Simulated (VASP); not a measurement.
# MgGa15N15 (a cell with a defect) in VASP: further runs, part 2 of 3

VASP 6.6.1.

## 3. Single point, PBE

File INCAR:

```
PREC = Accurate ; ENCUT = 520
EDIFF = 1E-6 ; ISMEAR = 0
SIGMA = 0.01 ; LREAL = Auto
LASPH = True ; NELM = 80
ALGO = Normal ; ISIF = 2
LWAVE = False ; LCHARG = True
GGA = PE ; LELF = True
LVHAR = True ; NELECT = 270.0
NBANDS = 157
```

File KPOINTS:

```
Automatic mesh
0
Gamma
  1 1 1
  0.25 0.25 0.25
```

File POSCAR:

```
MgGa15N15
1.0
    6.4372426888      0.0000000007      0.0000000000
   -3.2186213488      5.5748157007      0.0000000000
    0.0000000000      0.0000000000     10.4870679900
Ga N Mg
15 15 1
Direct
    0.3366000318      0.1671135678      0.2044621871
    0.1326860221      0.3528080938      0.5124649941
    0.3385280520      0.1686544848      0.7539971970
    0.1637881852      0.3386962789      0.9957075926
    0.3388919493      0.6685354406      0.2476709775
    0.1359364718      0.7835155677      0.5127689766
    0.3424341083      0.6700169405      0.7528561256
    0.1632840614      0.8295163057      0.9952502095
    0.8365592742      0.1636126942      0.2480366229
    0.8278397661      0.1638317735      0.7531361297
    0.6729520719      0.3397813961      0.9959941690
    0.8367391077      0.6734985235      0.2483972936
    0.6730498334      0.8392324954      0.5042584254
    0.8286755681      0.6636783812      0.7532292806
    0.6667976313      0.8362742639      1.0007010602
    0.1687226397      0.3371328876      0.1887002431
    0.3330290055      0.1687594112      0.9435805935
    0.1675380603      0.3323587295      0.6907523000
    0.3388777806      0.6693924469      0.4390567317
    0.1672762912      0.8291853900      0.1886011158
    0.3350598994      0.6697073560      0.9384616243
    0.1689412555      0.8348975494      0.6913544266
    0.8351913934      0.1609588566      0.4348668020
    0.6752673012      0.3386163754      0.1915439696
    0.8328447175      0.1678905530      0.9399692772
    0.6650577634      0.3326343137      0.6927838671
    0.8414080709      0.6854329529      0.4345535609
    0.6677502568      0.8343137948      0.1883418010
    0.8328033881      0.6706106113      0.9399211780
    0.6698939867      0.8348353750      0.6897174436
    0.6766059331      0.3429543438      0.5018762689
```

Potentials or basis: VASP PAW PBE potentials, release 64 (Ga_d, N, Mg).

On the command line:

```bash
$ cat potpaw_PBE.64/Ga_d/POTCAR potpaw_PBE.64/N/POTCAR potpaw_PBE.64/Mg/POTCAR > POTCAR
$ mpirun -np 1 vasp_std > vasp.out
```

OUTCAR:

```text
PREC = Accurate
   ENCUT = 520
   EDIFF = 1E-6
   ISMEAR = 0
   LREAL = Auto
   LASPH = True
   NELM = 80
   ISIF = 2
   GGA = PE
   NELECT = 270.0

 ion  position               nearest neighbor table
   1  0.337  0.167  0.204-  16 1.89  20 1.89  24 1.89  11 2.88   8 2.89   4 2.91
   2  0.133  0.353  0.512-  23 1.87  18 1.90  19 1.95   6 2.76  31 2.91
   3  0.339  0.169  0.754-  26 1.93  22 1.97  18 1.98  17 1.99  31 3.25
   4  0.164  0.339  0.996-  25 1.94  21 1.94  17 1.97  16 2.02   1 2.91
   5  0.339  0.669  0.248-  28 1.94  16 1.95  20 1.95  19 2.01
   6  0.136  0.784  0.513-  27 1.86  22 1.90  19 1.95   2 2.76  31 2.90
   7  0.342  0.670  0.753-  30 1.94  21 1.95  18 1.99  22 1.99
   8  0.163  0.830  0.995-  29 1.93  21 1.94  17 1.97  20 2.03   1 2.89
   9  0.837  0.164  0.248-  28 1.94  16 1.95  23 1.96  24 1.97  31 3.27
  10  0.828  0.164  0.753-  30 1.95  26 1.95  25 1.96  18 2.00  31 3.22
  11  0.673  0.340  0.996-  29 1.94  25 1.94  17 1.97  24 2.05   1 2.88
  12  0.837  0.673  0.248-  28 1.94  20 1.95  27 1.95  24 1.96  31 3.23
  13  0.673  0.839  0.504-  23 1.94  27 1.94  30 1.95  19 1.98  31 3.21  31 3.23
[... 250 lines left out ...]
 k-point     1 :       0.2500    0.2500    0.2500
  band No.  band energies     occupation
      1     -10.8422      2.00000
      2     -10.6218      2.00000
      3     -10.5614      2.00000
      4     -10.4779      2.00000
      5     -10.4076      2.00000
      6     -10.3405      2.00000
[... 889 lines left out ...]
    146      10.5809      0.00000
    147      10.6830      0.00000
 [bands above 147 left out]

------------------------ aborting loop because EDIFF is reached ----------------------------------------

  FORCE on cell =-STRESS in cart. coord.  units (eV):
  Direction    XX          YY          ZZ          XY          YZ          ZX
  --------------------------------------------------------------------------------------
  -------------------------------------------------------------------------------------
  Total      -14.4461380    -12.8495984     -9.2367547     -1.2944558     -0.2934709     -0.6495889
  in kB      -61.5003888    -54.7035683    -39.3228977     -5.5107831     -1.2493701     -2.7654429
  external PRESSURE =     -51.8422850 kB  Pullay stress =       0.0000000 kB

 VOLUME and BASIS-vectors are now :
 -----------------------------------------------------------------------------
  energy-cutoff  :      520.00
  volume of cell :      376.34
      direct lattice vectors                 reciprocal lattice vectors
     6.437242689  0.000000001  0.000000000     0.155346015  0.089689064  0.000000000
    -3.218621349  5.574815701  0.000000000    -0.000000000  0.179378127  0.000000000
     0.000000000  0.000000000 10.487067990     0.000000000  0.000000000  0.095355537

 POSITION                                       TOTAL-FORCE (eV/Angst)
 -----------------------------------------------------------------------------------
      1.62890      0.93163      2.14421        -0.019965     -0.001163     -0.002765
     -0.28142      1.96684      5.37426        -0.080947     -0.002176      0.010706
      1.63635      0.94022      7.90722        -0.014996      0.058081     -0.006634
     -0.03579      1.88817     10.44205         0.032511     -0.021727     -0.022249
      0.02977      3.72696      2.59734        -0.050706      0.036951      0.006929
     -1.64678      4.36795      5.37744        -0.013569     -0.039546      0.013711
[... 23 lines left out ...]
      1.62525      4.65405      7.23311         0.001123     -0.023559      0.013775
      3.25164      1.91191      5.26321         0.007052      0.023424      0.025415
 -----------------------------------------------------------------------------------
    total drift:                               -0.004512     -0.001658      0.003533

  FREE ENERGIE OF THE ION-ELECTRON SYSTEM (eV)
  ---------------------------------------------------
  free  energy   TOTEN  =      -196.8957950205 eV

  energy  without entropy=     -196.8957950205  energy(sigma->0) =     -196.89579502
```

OSZICAR:

```text
N       E                     dE             d eps       ncg     rms          rms(c)
DAV:   1     0.457738225542E+04    0.45774E+04   -0.10389E+05  1956   0.313E+03
DAV:   2     0.103548282475E+04   -0.35419E+04   -0.33715E+04  1884   0.913E+02
DAV:   3    -0.602272830748E+02   -0.10957E+04   -0.10354E+04  2313   0.313E+02
[... 12 lines left out ...]
DAV:  16    -0.196895789824E+03   -0.11344E-04   -0.36699E-04  2408   0.221E-01    0.309E-02
DAV:  17    -0.196895787964E+03    0.18601E-05   -0.14599E-04  2776   0.112E-01    0.957E-03
DAV:  18    -0.196895792863E+03   -0.48988E-05   -0.74402E-05  2400   0.696E-02    0.454E-03
DAV:  19    -0.196895795165E+03   -0.23020E-05   -0.25620E-05  2688   0.288E-02    0.334E-03
DAV:  20    -0.196895795020E+03    0.14404E-06   -0.17004E-06  1368   0.301E-02
   1 F= -.19689580E+03 E0= -.19689580E+03  d E =-.393275E-20
```

stdout:

```text
POSCAR found type information on POSCAR GaN Mg
 POSCAR found :  3 types and      31 ions
 scaLAPACK will be used
 LDA part: xc-table for (Slater+PW92), standard interpolation
 POSCAR, INCAR and KPOINTS ok, starting setup
 FFT: planning ... GRIDC
 FFT: planning ... GRID_SOFT
 FFT: planning ... GRID
 WAVECAR not read
 entering main loop
 the old and the new charge density differ
 old charge density:   272.00000 new  270.00001
    0.293E+01
```

It took 24 min on 1 thread of AMD EPYC 7R43 (Zen 3), shared host; peak memory 0.51 GiB.

What came out:

| Quantity | Value |
| --- | --- |
| Free energy | -196.8958 eV |
| Largest force | 0.159 eV/Å |

Forces on the atoms (eV/Å):
```
Ga  -0.020 -0.001 -0.003
Ga  -0.081 -0.002  0.011
Ga  -0.015  0.058 -0.007
Ga   0.033 -0.022 -0.022
Ga  -0.051  0.037  0.007
Ga  -0.014 -0.040  0.014
Ga  -0.033  0.036  0.013
Ga   0.075 -0.012  0.008
Ga  -0.031  0.031  0.042
Ga  -0.081  0.033  0.013
Ga   0.058 -0.052 -0.038
Ga  -0.048  0.051 -0.014
Ga   0.012 -0.039  0.003
Ga  -0.075  0.000 -0.023
Ga   0.024 -0.006 -0.007
N   -0.070  0.004  0.045
N   -0.005 -0.015 -0.001
N    0.042  0.017 -0.023
N    0.032  0.024 -0.033
N    0.068  0.055 -0.016
N    0.010 -0.015  0.001
N    0.002 -0.025 -0.051
N    0.145  0.043 -0.049
N   -0.026 -0.075  0.009
N    0.022 -0.005  0.025
N   -0.021 -0.003  0.019
N    0.016 -0.068  0.035
N    0.008  0.000  0.005
N    0.015 -0.010 -0.003
N    0.001 -0.024  0.014
Mg   0.007  0.023  0.025
```

Levels at points of the mesh, in eV from the Fermi level:
```
           k point  band 131  band 132  band 133  band 134  band 135  band 136  band 137  band 138  band 139  band 140
(0.25, 0.25, 0.25)     -0.64     -0.51     -0.42     -0.20     -0.06      1.71      3.73      4.06      4.24      4.78
```

Caveat: the k points lie up to 1.13 Å⁻¹ apart; the cell carries a net charge on a neutralising background, which shifts energy and pressure; the cell is charged against a uniform background, so pressure and absolute levels hang on convention.

## 4. Single point, PBE

File INCAR:

```
SYSTEM = MgGa15N15
  PREC = Accurate
  ENCUT = 520
  EDIFF = 1E-6
  ISMEAR = 0
  SIGMA = 0.01
  LREAL = Auto
  LASPH = .TRUE.
  NELM = 80
  ALGO = Normal
  ISIF = 2
  LWAVE = .FALSE.
  LCHARG = .FALSE.
  GGA = PE
  NBANDS = 157
```

KPOINTS is that of step 3.

File POSCAR:

```
MgGa15N15
1.0
    6.4372426918      0.0000000000      0.0000000000
   -3.2186213459      5.5748157015      0.0000000000
    0.0000000000      0.0000000000     10.4870679887
Ga N Mg
15 15 1
Direct
    0.3284631900      0.1612414871      0.2530592835
    0.1595856643      0.3299285279      0.4979153490
    0.3357865002      0.1672488696      0.7510663678
    0.1645542699      0.3339500943      0.9995921907
    0.3357764313      0.6652662246      0.2490787275
    0.1664113647      0.8379543040      0.4970174629
    0.3352319215      0.6663933257      0.7475728447
    0.1645020660      0.8339039120      0.9998728358
    0.8331535810      0.1616939463      0.2502785538
    0.8301234947      0.1664008746      0.7494924257
    0.6631061259      0.3337541315      1.0006764682
    0.8335556037      0.6669631611      0.2522338109
    0.6753599307      0.8358145602      0.4993744079
    0.8321999424      0.6630789633      0.7493043398
    0.6646899428      0.8338370397      0.9988980260
    0.1671116721      0.3320059046      0.1891458147
    0.3303049220      0.1665711893      0.9403134135
    0.1658457240      0.3308330016      0.6871367950
    0.3393824706      0.6676180845      0.4380576217
    0.1659907644      0.8303390496      0.1895581993
    0.3310481397      0.6668042457      0.9375486474
    0.1685735053      0.8357486377      0.6870494502
    0.8368638562      0.1613871068      0.4354374109
    0.6629006919      0.3297924394      0.1932765246
    0.8316287827      0.1678669093      0.9398372060
    0.6641746117      0.3320832651      0.6925143550
    0.8430519298      0.6782405501      0.4364337741
    0.6660015272      0.8309002550      0.1867130388
    0.8320754023      0.6668910868      0.9396917931
    0.6682342849      0.8333141960      0.6888667403
    0.6669034245      0.3354557588      0.4980731232
```

On the command line:

```bash
$ cat potpaw_PBE.64/Ga_d/POTCAR potpaw_PBE.64/N/POTCAR potpaw_PBE.64/Mg/POTCAR > POTCAR
$ mpirun -np 1 vasp_std > vasp.out
```

It took 21 min on 1 thread of AMD EPYC 7R43 (Zen 3), shared host; peak memory 0.52 GiB.

It converged, with:

```
Free energy            : -186.0832 eV
Pressure               : -0.5 GPa
Largest force          : 0.163 eV/Å
Band gap on the k mesh : 2.02 eV
```

Forces on the atoms (eV/Å):
```
Ga  -0.046  0.035  0.057
Ga  -0.001  0.034  0.012
Ga  -0.028  0.046  0.000
Ga   0.051 -0.041 -0.007
Ga  -0.049  0.034  0.086
Ga   0.162 -0.014  0.007
Ga  -0.048  0.044 -0.014
Ga   0.050 -0.025 -0.004
Ga  -0.064  0.054  0.065
Ga  -0.067  0.025  0.002
Ga   0.061 -0.041  0.040
Ga  -0.059 -0.005 -0.146
Ga  -0.157  0.037  0.005
Ga  -0.053  0.018  0.000
Ga   0.068 -0.022  0.000
N   -0.022 -0.047  0.059
N   -0.011 -0.017 -0.023
N    0.087  0.028 -0.014
N   -0.099  0.030  0.022
N    0.031  0.008 -0.014
N   -0.015 -0.007 -0.016
N    0.013 -0.037 -0.038
N    0.135  0.027 -0.026
N    0.045  0.055 -0.083
N    0.012 -0.010  0.014
N    0.004 -0.019  0.018
N   -0.065 -0.032 -0.068
N    0.022 -0.014  0.011
N    0.009  0.016 -0.007
N    0.025 -0.021  0.013
Mg   0.009 -0.140  0.046
```

Stress tensor (GPa, compression positive):
```
-0.93  0.11  0.05
 0.11 -0.84  0.17
 0.05  0.17  0.22
```

Levels at points of the mesh, in eV from the valence-band top:
```csv
k point,band 133,band 134,band 135,band 136,band 137,band 138,band 139,band 140
"(0.25, 0.25, 0.25)",-1.05,-0.83,-0.68,-0.08,2.51,2.77,3.70,4.34
```

Caveat: the k points lie up to 1.13 Å⁻¹ apart.

[end of part 2 of 3]
